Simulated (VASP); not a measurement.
Wanted: the native input for a VASP 6.6.1 run.

```
Task                   : single point
Functional             : PBE
Potentials or basis    : VASP PAW PBE potentials, release 64 (Cd, Te)
Cutoff                 : 520 eV
k mesh                 : 8 × 8 × 8
Occupations            : gaussian, width 0.02 eV
Spin                   : no spin polarisation
Dipole correction      : no
Further INCAR settings : ALGO = Normal; EDIFF = 1e-06; NBANDS = 16
```

The structure of CdTe lies in POSCAR:

```
CdTe
1.0
    0.0000000000      3.1822124500      3.1822124500
    3.1653862000     -0.0312487500      3.2134612000
    3.1653862000      3.2134612000     -0.0312487500
Cd Te
1 1
Direct
   -0.0390015601      0.0390015601      0.0390015601
    0.7890015601      0.7109984399      0.7109984399
```

This cell differs from its parent crystal: strained and its atoms moved.

These files were run (other wordings do the same):

INCAR

```
ALGO = Normal
EDIFF = 1E-6
ENCUT = 520
GGA = PE
ISIF = 2
ISMEAR = 0
LASPH = True
LCHARG = False
LREAL = False
LWAVE = False
NBANDS = 16
NELM = 100
PREC = Accurate
SIGMA = 0.02
```

KPOINTS

```
k-points
0
Gamma
  8 8 8
```

Potentials or basis: VASP PAW PBE potentials, release 64 (Cd, Te).

Run with:

```console
$ cat potpaw_PBE.64/Cd/POTCAR potpaw_PBE.64/Te/POTCAR > POTCAR
$ mpirun -np 1 vasp_std > vasp.out
```

It gave:

```json
{
 "Pressure": "8.0 GPa",
 "Largest force": "2.176 eV/Å",
 "Band gap on the k mesh": "0.87 eV"
}
```

Caveat: the cell differs from its parent crystal (strained and its atoms moved); the cell stands under pressure; spin-orbit coupling is left out, which moves the levels of the heavy elements; forces of over 1 eV/Å act on the atoms, so gaps and moduli don't describe the material at rest.

Run time: 120 s on 1 thread of Intel Xeon 8259CL, with other jobs on the host, peak memory 0.27 GiB.
